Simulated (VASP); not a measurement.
## La3In: single point with PBEsol

La3In:

```
La In
1.0
     5.08540    0.00000    0.00000
     0.00000    5.08540    0.00000
     0.00000    0.00000    5.13625
La In
3 1
Cartesian
  0.0000 2.5427 2.5681
  2.5427 0.0000 2.5681
  2.5427 2.5427 0.0000
  0.0000 0.0000 0.0000
```

This cell differs from its parent crystal: zz strain of +1 %.

| Property | Result |
| --- | --- |
| Program | VASP 6.6.1 |
| Task | single point |
| Functional | PBEsol |
| Potentials or basis | VASP PAW PBE potentials, release 64 (La, In_d) |
| Cutoff | 520 eV |
| k mesh | 7 × 7 × 7 |
| Occupations | fermi-dirac, width 0.05 eV |
| Spin | no spin polarisation |
| Dipole correction | no |
| Further INCAR settings | ALGO = Normal; EDIFF = 1e-06; NBANDS = 31 |

```
Pressure               : -3.0 GPa
Band gap on the k mesh : zero (bands 23 and 24 overlap by 0.98 eV)
```

Stress tensor (GPa, compression positive):
```
-2.89  0.00  0.00
 0.00 -2.89  0.00
 0.00  0.00 -3.15
```

Levels at points of the mesh, in eV from the Fermi level:
| k point | band 21 | band 22 | band 23 | band 24 | band 25 | band 26 |
| --- | --- | --- | --- | --- | --- | --- |
| (0.00, 0.00, 0.00) | -0.86 | -0.83 | -0.83 | -0.82 | 0.79 | 0.83 |

Run time: 4.5 min on 1 thread of AMD EPYC 9755 128-Core Processor, with other jobs on the host, peak memory 0.32 GiB.

Caveat: the cell differs from its parent crystal (zz strain of +1 %); the PAW data sets were made with another functional, which shifts forces and pressure a little; spin-orbit coupling is left out, which moves the levels of the heavy elements.
